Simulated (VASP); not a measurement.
# C2H2 on the (1 1 1) face of CuI, part 3 of 5

Does C2H2 stick to the (1 1 1) face of CuI, and does it stay whole? The molecule starts over a top site, upright. The start is a cell from a database of measured crystal structures.

VASP 6.6.1, plane waves and PAW; the level of theory is named at each step.

So far. Step 2 (Relaxing the slab): The run ended after 5 ionic steps, 0.106 eV below its first step, once the forces on the free atoms met EDIFFG = -0.03. Step 3 (Potential and states of the slab): The vacuum level lies 5.04 eV above the highest filled level at the upper face; the two faces differ by 1.69 eV, the step that the slab's dipole of 0.596 e·Å makes.

The database entry behind the starting cell differs from later determinations by our own check (about 0.15 % long (mineral sample)), so it need not match the best structure at ambient conditions.

## Step 4: The free molecule

This step: PBE with D3(BJ); plane waves and PAW (C, H) (VASP 6.6.1).

System of this step: HC (C2H2). The cell holds 4 atoms: 2 C and 2 H. Cell: a = 11.000 Å, b = 11.500 Å, c = 16.000 Å, α = 90.0°, β = 90.0°, γ = 90.0°. Vacuum lies along a, b and c.

The adsorption energy needs the molecule on its own, relaxed in a large box with the same cutoff and functional.

Input file INCAR:

```
SYSTEM = HC
PREC = Normal
ENCUT = 400
EDIFF = 1E-05
NELM = 120
ISMEAR = 0
SIGMA = 0.01
LREAL = Auto
ALGO = Fast
GGA = PE
IVDW = 12
NBANDS = 11
LORBIT = 11
LWAVE = .FALSE.
LCHARG = .FALSE.
NCORE = 4
IBRION = 2
NSW = 40
ISIF = 2
EDIFFG = -0.03
POTIM = 0.4
MAXMIX = 40
ISYM = 0
```

Input file POSCAR:

```
HC
1.0
   11.0000000000      0.0000000000      0.0000000000
    0.0000000000     11.5000000000      0.0000000000
    0.0000000000      0.0000000000     16.0000000000
C H
2 2
Direct
    0.5000000000      0.5000000000      0.5376656300
    0.5000000000      0.5000000000      0.4623343700
    0.5000000000      0.5000000000      0.6038156200
    0.5000000000      0.5000000000      0.3961843800
```

Input file KPOINTS:

```
Automatic mesh
0
Gamma
1 1 1
0 0 0
```

The projector-augmented-wave data sets are C and H (PBE family, release 64).

On the command line:

```console
$ mpirun -np 4 vasp_gam
```

The log of the run:

```text
[banner, memory and clock lines left out]
running    4 mpi-ranks, on    1 nodes
 distrk:  each k-point on    4 cores,    1 groups
 distr:  one band on    4 cores,    1 groups

 POSCAR found type information on POSCAR C H
 POSCAR found :  2 types and       4 ions
|                                                                             |
|               ----> ADVICE to this user running VASP <----                  |
|                                                                             |
|     You have a (more or less) 'small supercell' and for smaller cells       |
|     it is recommended to use the reciprocal-space projection scheme!        |
|     The real-space optimization is not efficient for small cells and it     |
|     is also less accurate ...                                               |
|     Therefore, set LREAL=.FALSE. in the INCAR file.                         |
|                                                                             |

 LDA part: xc-table for (Slater+PW92), standard interpolation
 POSCAR, INCAR and KPOINTS ok, starting setup
 FFT: planning ... GRIDC
 FFT: planning ... GRID_SOFT
 FFT: planning ... GRID
 WAVECAR not read
 entering main loop
       N       E                     dE             d eps       ncg     rms          rms(c)
DAV:   1     0.624227945625E+02    0.62423E+02   -0.21072E+03    30   0.371E+02
DAV:   2     0.134895919114E+02   -0.48933E+02   -0.44522E+02    28   0.858E+01
DAV:   3    -0.235990550243E+02   -0.37089E+02   -0.36948E+02    44   0.555E+01
DAV:   4    -0.265434913743E+02   -0.29444E+01   -0.29434E+01    36   0.182E+01
DAV:   5    -0.265576922367E+02   -0.14201E-01   -0.14199E-01    28   0.181E+00    0.923E+00
RMM:   6    -0.235611766917E+02    0.29965E+01   -0.40832E+00    22   0.107E+01    0.474E+00
RMM:   7    -0.229785586854E+02    0.58262E+00   -0.45072E+00    22   0.107E+01    0.206E+00
RMM:   8    -0.230404192545E+02   -0.61861E-01   -0.11161E+00    22   0.564E+00    0.144E+00
RMM:   9    -0.229226775005E+02    0.11774E+00   -0.18234E-01    22   0.247E+00    0.474E-01
RMM:  10    -0.229236815515E+02   -0.10041E-02   -0.10882E-01    22   0.170E+00    0.104E-01
RMM:  11    -0.229273208457E+02   -0.36393E-02   -0.11111E-02    22   0.682E-01    0.643E-02
RMM:  12    -0.229341589197E+02   -0.68381E-02   -0.29518E-02    22   0.766E-01    0.215E-01
RMM:  13    -0.229369994223E+02   -0.28405E-02   -0.60790E-03    22   0.406E-01    0.101E-01
RMM:  14    -0.229373024503E+02   -0.30303E-03   -0.20329E-03    22   0.236E-01    0.386E-02
RMM:  15    -0.229390407396E+02   -0.17383E-02   -0.66782E-04    22   0.138E-01    0.246E-02
RMM:  16    -0.229403848462E+02   -0.13441E-02   -0.15143E-03    22   0.179E-01    0.336E-02
RMM:  17    -0.229405884071E+02   -0.20356E-03   -0.11223E-04    21   0.694E-02    0.288E-02
RMM:  18    -0.229407269457E+02   -0.13854E-03   -0.23989E-04    22   0.662E-02    0.379E-03
RMM:  19    -0.229407692926E+02   -0.42347E-04   -0.85852E-05    23   0.413E-02    0.102E-02
RMM:  20    -0.229408010303E+02   -0.31738E-04   -0.42619E-06    17   0.128E-02    0.756E-03
RMM:  21    -0.229408061792E+02   -0.51488E-05   -0.51861E-06    17   0.110E-02
   1 F= -.22976722E+02 E0= -.22976722E+02  d E =-.229767E+02
 curvature:   0.00 expect dE= 0.000E+00 dE for cont linesearch  0.000E+00
 trial: gam= 0.00000 g(F)=  0.240E-01 g(S)=  0.000E+00 ort = 0.000E+00 (trialstep = 0.100E+01)
 search vector abs. value=  0.240E-01
 bond charge predicted
       N       E                     dE             d eps       ncg     rms          rms(c)
DAV:   1    -0.229103272108E+02    0.30474E-01   -0.11734E+00    22   0.836E+00    0.406E-01
RMM:   2    -0.229216433081E+02   -0.11316E-01   -0.66643E-02    22   0.142E+00    0.530E-01
RMM:   3    -0.229062926975E+02    0.15351E-01   -0.32901E-02    22   0.985E-01    0.190E-01
RMM:   4    -0.229071250868E+02   -0.83239E-03   -0.10169E-02    22   0.581E-01    0.679E-02
RMM:   5    -0.229078679446E+02   -0.74286E-03   -0.10926E-03    22   0.248E-01    0.508E-02
RMM:   6    -0.229081088960E+02   -0.24095E-03   -0.33122E-04    23   0.111E-01    0.476E-02
RMM:   7    -0.229081275362E+02   -0.18640E-04   -0.70520E-04    22   0.130E-01    0.123E-02
RMM:   8    -0.229081703396E+02   -0.42803E-04   -0.16457E-04    23   0.725E-02    0.109E-02
RMM:   9    -0.229081890444E+02   -0.18705E-04   -0.21839E-05    19   0.279E-02    0.137E-02
RMM:  10    -0.229082001966E+02   -0.11152E-04   -0.61652E-06    17   0.141E-02    0.527E-03
RMM:  11    -0.229082132170E+02   -0.13020E-04   -0.68926E-06    17   0.139E-02    0.215E-03
RMM:  12    -0.229082184348E+02   -0.52178E-05   -0.10919E-06    16   0.700E-03
   2 F= -.22944082E+02 E0= -.22944082E+02  d E =0.326395E-01
[...]
3 F= -.22979253E+02 E0= -.22979253E+02  d E =-.253135E-02
[...]
4 F= -.22982057E+02 E0= -.22982057E+02  d E =-.280430E-02
 trial-energy change:   -0.002804  1 .order   -0.002977   -0.011261    0.005307
 step:   0.3907(harm=  0.3988)  dis= 0.00948  next Energy=   -22.982951 (dE=-0.370E-02)
 bond charge predicted
       N       E                     dE             d eps       ncg     rms          rms(c)
DAV:   1    -0.229472952229E+02   -0.10706E-02   -0.31920E-02    28   0.134E+00    0.845E-02
RMM:   2    -0.229471256387E+02    0.16958E-03   -0.13000E-03    22   0.213E-01    0.476E-02
RMM:   3    -0.229471211087E+02    0.45300E-05   -0.77652E-05    22   0.693E-02
   5 F= -.22982976E+02 E0= -.22982976E+02  d E =-.372296E-02
 curvature:  -0.36 expect dE=-0.219E-04 dE for cont linesearch -0.580E-08
 trial: gam= 0.04146 g(F)=  0.613E-04 g(S)=  0.000E+00 ort =-0.237E-04 (trialstep = 0.548E+00)
 search vector abs. value=  0.118E-03
 reached required accuracy - stopping structural energy minimisation
```

Elapsed: 11 s, on 4 MPI ranks of Intel Xeon 6975P-C (Granite Rapids), shared host; peak memory 0.96 GiB.

Parts of OUTCAR (step 4):

```text
 Found      1 irreducible k-points:

   k-points           NKPTS =      1   k-points in BZ     NKDIM =      1   number of bands    NBANDS=     11

   dimension x,y,z NGX =    54 NGY =   56 NGZ =   80
   dimension x,y,z NGXF=   108 NGYF=  112 NGZF=  160

   ENCUT  =  400.0 eV  29.40 Ry    5.42 a.u.  17.94 18.75 26.09*2*pi/ulx,y,z

   NELECT =      10.0000    total number of electrons

 Edisp (eV)   -0.03583

 E-fermi :  -7.0270

 k-point     1 :       0.0000    0.0000    0.0000
  band No.  band energies     occupation
      1     -18.4882      2.00000
      2     -13.9186      2.00000
      3     -12.0352      2.00000
      4      -7.0767      2.00000
      5      -7.0763      2.00000
      6      -0.3363      0.00000
      7      -0.3344      0.00000
      8      -0.2722      0.00000
      9       0.1074      0.00000
     10       0.4032      0.00000
    ...

 Edisp (eV)   -0.03585

  Total      -0.43787    -0.42544    -0.36016     0.00003     0.00001     0.00002
  in kB      -0.34661    -0.33677    -0.28510     0.00002     0.00001     0.00001
  external pressure =       -0.32 kB  Pullay stress =        0.00 kB

  energy-cutoff  :      400.00
  volume of cell :     2024.00
      direct lattice vectors                 reciprocal lattice vectors
    11.000000000  0.000000000  0.000000000     0.090909091  0.000000000  0.000000000
     0.000000000 11.500000000  0.000000000     0.000000000  0.086956522  0.000000000
     0.000000000  0.000000000 16.000000000     0.000000000  0.000000000  0.062500000

 POSITION                                       TOTAL-FORCE (eV/Angst)
 -----------------------------------------------------------------------------------
      5.50000      5.75000      8.60388         0.000011      0.000111     -0.026688
      5.50000      5.75000      7.39612         0.000026      0.000118      0.026711
      5.50000      5.75000      9.67448        -0.000020     -0.000113      0.009039
      5.50000      5.75000      6.32552        -0.000017     -0.000116     -0.009061
 -----------------------------------------------------------------------------------
    total drift:                                0.000046      0.000456     -0.000009

  FREE ENERGIE OF THE ION-ELECTRON SYSTEM (eV)
  ---------------------------------------------------
  free  energy   TOTEN  =       -22.9829760692 eV

  energy  without entropy=      -22.9829760692  energy(sigma->0) =      -22.98297607

 total charge
# of ion       s       p       d       tot
------------------------------------------
    1        0.908   1.749   0.000   2.656
    2        0.908   1.749   0.000   2.656
    3        0.623   0.051   0.000   0.674
    4        0.623   0.051   0.000   0.674
--------------------------------------------------
tot          3.062   3.598   0.000   6.660

[... 1 part as in an earlier step ...]

[... 3 further parts left out ...]
```

CONTCAR:

```
HC
   1.00000000000000
    11.0000000000000000    0.0000000000000000    0.0000000000000000
     0.0000000000000000   11.5000000000000000    0.0000000000000000
     0.0000000000000000    0.0000000000000000   16.0000000000000000
  C               H
     2     2
Direct
     0.5000000353669103    0.4999997763655416    0.5377424940024865
     0.5000000486481234    0.4999997774257958    0.4622574852766599
     0.4999999549518744    0.5000002226358872    0.6046552517272924
     0.4999999610330918    0.5000002235727754    0.3953447689935612
```

The steps of the relaxation:

```csv
step,energy less that of the first step (eV),largest force (eV/Å)
1,0.0000,0.4893
2,0.0326,3.1521
3,-0.0025,0.4362
4,-0.0053,0.2381
5,-0.0063,0.0267
```

The atoms that moved most (Å):

```csv
atom,dx,dy,dz,length
H3,0.000,0.000,0.013,0.013
H4,0.000,0.000,-0.013,0.013
```

The relaxed structure:

```xyz
4
Lattice="11.0000 0.0000 0.0000 0.0000 11.5000 0.0000 0.0000 0.0000 16.0000" Properties=species:S:1:pos:R:3
C     5.5000    5.7500    8.6039
C     5.5000    5.7500    7.3961
H     5.5000    5.7500    9.6745
H     5.5000    5.7500    6.3255
```

Numbers from this step:

```
electronic cycles                                     : 51
electrons                                             : 10
free energy (TOTEN)                                   : -22.98 eV
gap between the highest filled and lowest empty level : 6.74 eV
```

The run ended after 5 ionic steps, 0.006 eV below its first step, once the forces on the free atoms met EDIFFG = -0.03.

Energy at zero smearing: -22.98298 eV.

## Step 5: Relaxing the adsorbed molecule

This step: PBE with D3(BJ); plane waves and PAW (Cu, I, C, H) (VASP 6.6.1).

System of this step: Cu4HCI4. The cell holds 20 atoms: 8 Cu, 8 I, 2 C and 2 H. Cell: a = 8.574 Å, b = 8.574 Å, c = 25.698 Å, α = 90.0°, β = 90.0°, γ = 120.0°. It derives from CuI. C2H2 (upright) over a top site of the (1 1 1) slab of CuI, cut from the database cell. Vacuum lies along c.

The molecule is set on the slab as cut, not on the relaxed one, and relaxes with the free layers. ISYM = 0 lifts the symmetry, but a start on a mirror plane can still stay on it.

Input file INCAR:

```
SYSTEM = Cu4HCI4
PREC = Normal
ENCUT = 400
EDIFF = 1E-05
NELM = 120
ISMEAR = 0
SIGMA = 0.05
LREAL = Auto
ALGO = Fast
GGA = PE
IVDW = 12
NBANDS = 97
LORBIT = 11
LWAVE = .FALSE.
LCHARG = .FALSE.
NCORE = 4
IBRION = 2
NSW = 70
ISIF = 2
EDIFFG = -0.05
POTIM = 0.4
MAXMIX = 40
IDIPOL = 3
LDIPOL = .TRUE.
DIPOL = 0.5 0.5 0.44
ISYM = 0
```

Input file POSCAR:

```
Cu4HCI4
1.0
    8.5743768287      0.0000000000      0.0000000000
   -4.2871884143      7.4256281552      0.0000000000
    0.0000000000      0.0000000000     25.6976933526
Cu I C H
8 8 2 2
Selective dynamics
Direct
    0.5000000000      0.0000000000      0.3074205900  F F F
    0.5000000000      0.5000000000      0.3074205900  F F F
    0.0000000000      0.0000000000      0.3074205900  F F F
    0.0000000000      0.5000000000      0.3074205900  F F F
    0.6666666700      0.8333333300      0.4436380500  T T T
    0.6666666700      0.3333333300      0.4436380500  T T T
    0.1666666700      0.8333333300      0.4436380500  T T T
    0.1666666700      0.3333333300      0.4436380500  T T T
    0.1666666700      0.8333333300      0.3414749500  F F F
    0.1666666700      0.3333333300      0.3414749500  F F F
    0.6666666700      0.8333333300      0.3414749500  F F F
    0.6666666700      0.3333333300      0.3414749500  F F F
    0.3333333300      0.6666666700      0.4776924200  T T T
    0.3333333300      0.1666666700      0.4776924200  T T T
    0.8333333300      0.6666666700      0.4776924200  T T T
    0.8333333300      0.1666666700      0.4776924200  T T T
    0.3333333300      0.6666666700      0.6513928400  T T T
    0.3333333300      0.6666666700      0.6044897900  T T T
    0.3333333300      0.6666666700      0.6925794100  T T T
    0.3333333300      0.6666666700      0.5633032200  T T T
```

Input file KPOINTS:

```
Automatic mesh
0
Gamma
2 2 1
0 0 0
```

PAW data sets: Cu, I, C and H (PBE family, release 64).

On the command line:

```console
$ mpirun -np 4 vasp_std
```

The log of the run:

```text
[banner, memory and clock lines left out]
running    4 mpi-ranks, on    1 nodes
[...]
LDA part: xc-table for (Slater+PW92), standard interpolation
 POSCAR, INCAR and KPOINTS ok, starting setup
[...]
entering main loop
       N       E                     dE             d eps       ncg     rms          rms(c)
DAV:   1     0.117787879911E+04    0.11779E+04   -0.44025E+04   776   0.101E+03
DAV:   2     0.122402297352E+03   -0.10555E+04   -0.97994E+03   862   0.280E+02
DAV:   3    -0.579105517786E+02   -0.18031E+03   -0.17827E+03  1104   0.131E+02
DAV:   4    -0.705622271604E+02   -0.12652E+02   -0.12559E+02  1256   0.435E+01
[...]
RMM:  24    -0.646187103760E+02   -0.56336E-04   -0.50017E-06   471   0.988E-03    0.228E-03
RMM:  25    -0.646187258203E+02   -0.15444E-04   -0.21269E-06   424   0.655E-03    0.133E-03
RMM:  26    -0.646187330082E+02   -0.71878E-05   -0.14685E-06   398   0.523E-03
   1 F= -.68569833E+02 E0= -.68569833E+02  d E =-.685698E+02
[... from here on, the cycles between the ionic steps are left out ...]
   2 F= -.68614674E+02 E0= -.68614674E+02  d E =-.448408E-01
   6 F= -.68822963E+02 E0= -.68822963E+02  d E =-.194548E+00
  11 F= -.68933546E+02 E0= -.68933546E+02  d E =-.113226E-01
  16 F= -.68948685E+02 E0= -.68948685E+02  d E =-.249550E-02
  21 F= -.68959198E+02 E0= -.68959198E+02  d E =-.344553E-02
  26 F= -.68960878E+02 E0= -.68960878E+02  d E =-.364446E-03
  31 F= -.68962626E+02 E0= -.68962626E+02  d E =-.651723E-03
  36 F= -.68965729E+02 E0= -.68965729E+02  d E =-.938869E-03
  41 F= -.68969037E+02 E0= -.68969037E+02  d E =-.761637E-03
  46 F= -.68972046E+02 E0= -.68972046E+02  d E =-.721158E-03
  51 F= -.68975596E+02 E0= -.68975596E+02  d E =-.355058E-02
  56 F= -.68977569E+02 E0= -.68977569E+02  d E =-.482682E-03
  61 F= -.68979509E+02 E0= -.68979509E+02  d E =-.101776E-02
  66 F= -.68981639E+02 E0= -.68981639E+02  d E =-.742792E-03
  69 F= -.68982434E+02 E0= -.68982434E+02  d E =-.153756E-02
  70 F= -.68982756E+02 E0= -.68982756E+02  d E =-.322600E-03
[...]
trial-energy change:   -0.000323  1 .order   -0.000348   -0.000358   -0.000338
 step:   0.2657(harm=  1.1889)  dis= 0.00497  next Energy=   -68.985641 (dE=-0.321E-02)
```

It took 16 min on 4 MPI ranks; peak memory 1.2 GiB.

OUTCAR, selected parts (step 5):

```text
 Edisp (eV)   -3.94111

 dipolmoment           0.000000      0.000000      0.594776 electrons x Angstroem

 k-point     1 :       0.0000    0.0000    0.0000
  band No.  band energies     occupation
    ...
     73      -2.8379      2.00000
     74      -2.7379      2.00000
     75      -2.7379      2.00000
     76      -1.8210      2.00000
     77      -1.8209      2.00000
     78      -1.0499      0.00000
     79      -0.4173      0.00000
     80      -0.4171      0.00000
     81      -0.3645      0.00000
     82       0.2577      0.00000
    ...

 Edisp (eV)   -3.94103

  Total      -5.04408    -5.05453    -2.19127    -0.00983    -0.00119     0.00276
  in kB      -4.93927    -4.94951    -2.14574    -0.00962    -0.00117     0.00270
  external pressure =       -4.01 kB  Pullay stress =        0.00 kB

 POSITION                                       TOTAL-FORCE (eV/Angst)
 -----------------------------------------------------------------------------------
      4.28719      0.00000      7.90000        -0.000214     -0.009066      0.813834
      2.14359      3.71281      7.90000        -0.008012      0.004607      0.813939
      0.00000      0.00000      7.90000        -0.000134      0.000071      0.795434
     -2.14359      3.71281      7.90000         0.007733      0.004696      0.813887
      2.17486      6.20612     11.53085         0.089768      0.053171     -0.050533
      4.28700      2.47537     11.50987        -0.000354      0.000095      0.001841
     -2.17432      6.20575     11.53107        -0.091222      0.052627     -0.051500
     -0.00004      2.43908     11.53097        -0.001181     -0.104496     -0.050696
     -2.14359      6.18802      8.77512        -0.066758      0.038466     -0.854019
      0.00000      2.47521      8.77512        -0.000192     -0.077333     -0.853793
      2.14359      6.18802      8.77512         0.066914      0.038784     -0.853827
      4.28719      2.47521      8.77512         0.000099     -0.000001     -0.755323
      0.00021      4.95029     11.94708         0.000010      0.000111      0.114479
      2.14771      1.23988     12.23895         0.004643      0.002858     -0.001270
[...]
-----------------------------------------------------------------------------------
    total drift:                                0.001013     -0.000354     -0.096070

  FREE ENERGIE OF THE ION-ELECTRON SYSTEM (eV)
  ---------------------------------------------------
  free  energy   TOTEN  =       -68.9827561754 eV

  energy  without entropy=      -68.9827561754  energy(sigma->0) =      -68.98275618

 vacuum level on the upper side and lower side of the slab         3.129         1.460

[... 3 parts as in an earlier step ...]

[... 11 further parts left out ...]
[key lines of the parts left out:]
E-fermi :  -1.5901
```

Step by step (22 of 70):

```csv
step,energy less that of the first step (eV),largest force (eV/Å)
1,0.0000,1.6476
4,-0.0844,3.0644
8,-0.3451,1.1010
11,-0.3637,0.5098
14,-0.3764,0.3835
17,-0.3819,0.3920
21,-0.3894,0.2154
24,-0.3898,0.2818
27,-0.3914,0.2177
31,-0.3928,0.4261
34,-0.3950,0.5829
37,-0.3978,0.2526
40,-0.3984,0.3032
44,-0.4015,0.2028
47,-0.4026,0.3068
50,-0.4056,0.3352
54,-0.4072,0.1607
57,-0.4086,0.3230
60,-0.4089,0.4088
63,-0.4111,0.5955
67,-0.4126,0.2147
70,-0.4129,0.2120
```

The atoms that moved most (Å):

```csv
atom,dx,dy,dz,length
I13,0.000,0.000,-0.329,0.329
H19,0.000,0.000,0.270,0.270
C18,0.000,0.000,0.263,0.263
C17,0.000,0.000,0.263,0.263
H20,0.000,0.000,0.253,0.253
Cu8,0.000,-0.036,0.130,0.135
Cu7,-0.031,0.018,0.131,0.135
Cu5,0.031,0.018,0.130,0.135
```

The relaxed structure:

```cif
data_structure
_symmetry_space_group_name_H-M 'P 1'
_symmetry_Int_Tables_number 1
_cell_length_a 8.5744
_cell_length_b 8.5744
_cell_length_c 25.6977
_cell_angle_alpha 90.000
_cell_angle_beta 90.000
_cell_angle_gamma 120.000
_cell_volume 1636.18
loop_
_atom_site_label
_atom_site_type_symbol
_atom_site_fract_x
_atom_site_fract_y
_atom_site_fract_z
_atom_site_occupancy
Cu1 Cu 0.50000 0.00000 0.30742 1
Cu2 Cu 0.50000 0.50000 0.30742 1
Cu3 Cu 0.00000 0.00000 0.30742 1
Cu4 Cu 0.00000 0.50000 0.30742 1
Cu5 Cu 0.67153 0.83577 0.44871 1
Cu6 Cu 0.66666 0.33336 0.44790 1
Cu7 Cu 0.16428 0.83572 0.44872 1
Cu8 Cu 0.16423 0.32847 0.44872 1
I9 I 0.16667 0.83333 0.34148 1
I10 I 0.16667 0.33333 0.34148 1
I11 I 0.66667 0.83333 0.34148 1
I12 I 0.66667 0.33333 0.34148 1
I13 I 0.33335 0.66665 0.46491 1
I14 I 0.33397 0.16697 0.47627 1
I15 I 0.83302 0.66604 0.47627 1
I16 I 0.83297 0.16702 0.47630 1
C17 C 0.33334 0.66667 0.66163 1
C18 C 0.33333 0.66667 0.61473 1
H19 H 0.33334 0.66666 0.70309 1
H20 H 0.33334 0.66667 0.57315 1
```

The run used up its steps with a largest force of 0.21 eV/Å at its last finished step, so it is continued.

[end of part 3 of 5]

[Lines on the potential files, build, host, timing and source positions are cut from VASP's logs without a mark.]

[Logs are printed without paths, hosts, clocks, repeated set-up lines and the standing remarks that a program may print on its own settings, such as how far it seeks lower states.]

[Hosts, paths, dates, database ids (printed as entryN), source tags and the programs' standing remarks are cut or masked in the printed files.]

[Runs that stopped without an error message from VASP are left out.]

[In band tables of VASP the shares of atoms and orbitals are scaled to a sum of 1 inside the atoms' spheres.]
